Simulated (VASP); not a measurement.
Input of a VASP 6.6.1 run:

INCAR

```
SYSTEM = SmCd2
  PREC = Accurate
  ENCUT = 520
  EDIFF = 1E-6
  ISMEAR = -1
  SIGMA = 0.1
  LREAL = .FALSE.
  LASPH = .TRUE.
  NELM = 150
  ALGO = Normal
  ISIF = 2
  LWAVE = .FALSE.
  LCHARG = .FALSE.
  ISPIN = 2
  MAGMOM = 5 5 0 0 0 0
  LORBIT = 11
  LMAXMIX = 6
  GGA = PE
  ISYM = 0
  NBANDS = 53
```

Contents of KPOINTS:

```
regular mesh
0
G
  4 2 5
  0 0 0
```

POSCAR

```
SmCd2
1.0
    4.9126469000      0.0000000000      0.0000000000
   -4.9126469000      8.5089530800      0.0000000000
    0.0000000000      0.0000000000      3.4119166500
Sm Cd
2 4
Direct
    0.0000000000      0.0000000000      0.0000000000
    0.0000000000      0.5000000000      0.0000000000
    0.3333000000      0.3333500000      0.4300000000
    0.3333000000      0.8333500000      0.4300000000
    0.6667000000      0.1666500000      0.5700000000
    0.6667000000      0.6666500000      0.5700000000
```

Potentials or basis: VASP PAW PBE potentials, release 64 (Sm, Cd).

Run with:

```sh
$ cat potpaw_PBE.64/Sm/POTCAR potpaw_PBE.64/Cd/POTCAR > POTCAR
$ mpirun -np 1 vasp_std > vasp.out
```

**Question.** Estimate the pressure.

**Answer.** 6.4 GPa.

**Question.** Predict the net moment.

**Answer.** 12.08 μB per cell.

Stress tensor (GPa, compression positive):
```
7.90 0.00 0.00
0.00 7.90 0.00
0.00 0.00 3.41
```

Caveat: the k mesh is coarse (spacing up to 0.37 Å⁻¹), so the values aren't converged; the magnetic or orbital state may not be the lowest. The state reached can hang on the start; a lower one may exist.

Timing: the PBE single point behind this (6 atoms in its input) needed 12 min on one MPI rank of Intel Xeon 6975P-C (Granite Rapids). The host was shared with other jobs.
